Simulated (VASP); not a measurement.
# SrClF: NMR shieldings, part 3 of 5

Wanted: the shieldings and field gradients at the nuclei of SrClF. The cell has space group P4/nmm. The start is a cell from a database of measured crystal structures.

VASP 6.6.1, plane waves and PAW; the level of theory is named at each step.

So far. Step 2 (Ground state): The cell has a gap of 5.61 eV on this mesh and a pressure of -4.1 GPa, which holds the misfit of the given cell and coordinates with this functional, and any error of cutoff, mesh and data sets. Spin-orbit coupling is left out, which can shift or reorder these edges. Forces of up to 0.19 eV/Å remain in these settings, with PBE data sets under LDA.

### 3. Shielding tensors (continued)

Level of this step: chemical shifts by linear response (GIPAW), LDA; plane waves and PAW (Sr_sv, Cl, F) (VASP).

From OUTCAR (step 3):

```text
 Found     30 irreducible k-points:

   ENCUT  =  560.0 eV  41.16 Ry    6.42 a.u.   7.96  7.96 13.43*2*pi/ulx,y,z

   NELECT =      48.0000    total number of electrons

  Total       -3.0712449     -3.0712449     -2.9506496      0.0000000      0.0000000      0.0000000
  in kB      -41.5441090    -41.5441090    -39.9128409      0.0000000      0.0000000      0.0000000
  external PRESSURE =     -41.0003530 kB  Pullay stress =       0.0000000 kB

  energy-cutoff  :      560.00
  volume of cell :      118.44
      direct lattice vectors                 reciprocal lattice vectors
     4.125900000  0.000000000  0.000000000     0.242371361  0.000000000  0.000000000
     0.000000000  4.125900000  0.000000000     0.000000000  0.242371361  0.000000000
     0.000000000  0.000000000  6.957900000     0.000000000  0.000000000  0.143721525

 POSITION                                       TOTAL-FORCE (eV/Angst)
 -----------------------------------------------------------------------------------
      2.06295      0.00000      1.40202        -0.000000      0.000000     -0.191236
      0.00000      2.06295      5.55588        -0.000000     -0.000000      0.191236
      2.06295      0.00000      4.47323         0.000000     -0.000000      0.061191
      0.00000      2.06295      2.48467        -0.000000      0.000000     -0.061191
      0.00000      0.00000      0.00000        -0.000000     -0.000000     -0.000000
      2.06295      2.06295      0.00000        -0.000000      0.000000     -0.000000
 -----------------------------------------------------------------------------------
    total drift:                                0.000000     -0.000000     -0.000000

 Electric field gradients after diagonalization (V/A^2)
 (convention: |V_zz| > |V_xx| > |V_yy|)
----------------------------------------------------------------------
 ion       V_xx      V_yy      V_zz     asymmetry (V_yy - V_xx)/ V_zz
----------------------------------------------------------------------
   1      -1.568    -1.568     3.135       0.000
   2      -1.568    -1.568     3.135       0.000
   3       7.257     7.257   -14.514       0.000
   4       7.257     7.257   -14.514       0.000
   5      -1.880    -1.880     3.759       0.000
   6      -1.880    -1.880     3.759       0.000
----------------------------------------------------------------------

  ORBITAL MAGNETIC SUSCEPTIBILITY, excluding core contribution
 -------------------------------------------------------------
  Approximate magnetic susceptibility, pGv (10^-6 cm^3/mole)
     1        -88.555029         -0.000000          0.000000
     2          0.000000        -88.555029          0.000000
     3          0.000000          0.000000        -90.508041
 -------------------------------------------------------------
  Approximate magnetic susceptibility, vGv (10^-6 cm^3/mole)
     1        -77.238135          0.000000         -0.000000
     2          0.000000        -77.238135          0.000000
     3         -0.000000          0.000000        -79.600030

  CSA tensor (J. Mason, Solid State Nucl. Magn. Reson. 2, 285 (1993))
  for chemical shielding  (including the isotropic core contribution)

  BDIR labels direction of applied magnetic field (i.e. B0)
  For BDIR==1, B0 along x-axis, etc.
  Induced field listed along cartesian directions for each BDIR
 ------------------------------------------------------------------------------------------
                 EXCLUDING G=0 CONTRIBUTION              INCLUDING G=0 CONTRIBUTION
 ------------------------------------------------------------------------------------------
  ion  BDIR            X           Y           Z                X           Y           Z
          (   iso_shield        span        skew ) (   iso_shield        span        skew )
 ------------------------------------------------------------------------------------------
    1     1    2909.2806      0.0000      0.0000        2921.0551      0.0000     -0.0000
          2       0.0000   2909.2806     -0.0000          -0.0000   2921.0551     -0.0000
          3      -0.0000      0.0000   2887.0904          -0.0000      0.0000   2899.0943
          (    2901.8839     22.1902     -1.0000 ) (    2913.7348     21.9608     -1.0000 )

    2     1    2909.2806      0.0000      0.0000        2921.0551      0.0000     -0.0000
          2       0.0000   2909.2806      0.0000          -0.0000   2921.0551      0.0000
          3      -0.0000      0.0000   2887.0904          -0.0000      0.0000   2899.0943
          (    2901.8839     22.1902     -1.0000 ) (    2913.7348     21.9608     -1.0000 )

    3     1     774.9391      0.0000      0.0000         786.7136      0.0000     -0.0000
          2       0.0000    774.9391      0.0000          -0.0000    786.7136      0.0000
          3       0.0000     -0.0000    727.6875          -0.0000     -0.0000    739.6914
          (     759.1886     47.2516     -1.0000 ) (     771.0395     47.0222     -1.0000 )

    4     1     774.9391      0.0000      0.0000         786.7136      0.0000     -0.0000
          2       0.0000    774.9391      0.0000          -0.0000    786.7136      0.0000
          3       0.0000      0.0000    727.6875          -0.0000      0.0000    739.6914
          (     759.1886     47.2516     -1.0000 ) (     771.0395     47.0222     -1.0000 )

    5     1     152.9869      0.0000     -0.0000         164.7614      0.0000     -0.0000
          2      -0.0000    152.9869      0.0000          -0.0000    164.7614      0.0000
          3       0.0000      0.0000    191.8910          -0.0000      0.0000    203.8948
          (     165.9549     38.9040      1.0000 ) (     177.8059     39.1334      1.0000 )

    6     1     152.9869     -0.0000      0.0000         164.7614     -0.0000      0.0000
          2       0.0000    152.9869      0.0000           0.0000    164.7614      0.0000
          3       0.0000      0.0000    191.8910          -0.0000      0.0000    203.8948
          (     165.9549     38.9040      1.0000 ) (     177.8059     39.1334      1.0000 )
 ------------------------------------------------------------------------------------------

[... 7 parts as in an earlier step ...]

[... 1 further part left out ...]
```

The atoms bear forces, and field gradients depend strongly on their positions.

Numbers from this step:

* free energy (TOTEN): -33.02 eV
* Fermi energy: 0.3286 eV
* pressure: -4.100 GPa
* gap on the k-mesh: 5.604 eV
* least direct gap on the k-mesh: 5.604 eV

Valence and core; the G = 0 term is that of a spherical sample. NMR shielding, by row:

```
atom  isotropic shielding (ppm)  span (ppm)  skew  isotropic shielding without the G = 0 term (ppm)
 Sr1                       2914       21.96    -1                                              2902
 Sr2                       2914       21.96    -1                                              2902
 Cl3                        771       47.02    -1                                             759.2
 Cl4                        771       47.02    -1                                             759.2
  F5                      177.8       39.13     1                                               166
  F6                      177.8       39.13     1                                               166
```

Ordered as |Vzz| ≥ |Vxx| ≥ |Vyy|, the program's way. Electric field gradients, by row:

```csv
atom,Vxx (V/Å²),Vyy (V/Å²),Vzz (V/Å²),asymmetry
Sr1,-1.568,-1.568,3.135,0
Sr2,-1.568,-1.568,3.135,0
Cl3,7.257,7.257,-14.51,0
Cl4,7.257,7.257,-14.51,0
F5,-1.88,-1.88,3.759,0
F6,-1.88,-1.88,3.759,0
```

Measured cost of the runs behind these results (VASP, LDA, SrClF, 6 atoms, k-mesh 6×6×4), all on 2 MPI ranks of AMD EPYC 7R43 (Zen 3), shared host:

| run | cutoff | runs | wall time |
| --- | --- | --- | --- |
| SCF | 520 eV | 1 | 54 s |
| NMR shieldings and field gradients | 560 eV | 2 | 24 to 25 min each |

[end of part 3 of 5]

[Lines on the potential files, build, host, timing and source positions are cut from VASP's logs without a mark.]

[Logs are printed without paths, hosts, clocks, repeated set-up lines and the standing remarks that a program may print on its own settings, such as how far it seeks lower states.]

[Hosts, paths, dates, database ids (printed as entryN), source tags and the programs' standing remarks are cut or masked in the printed files.]
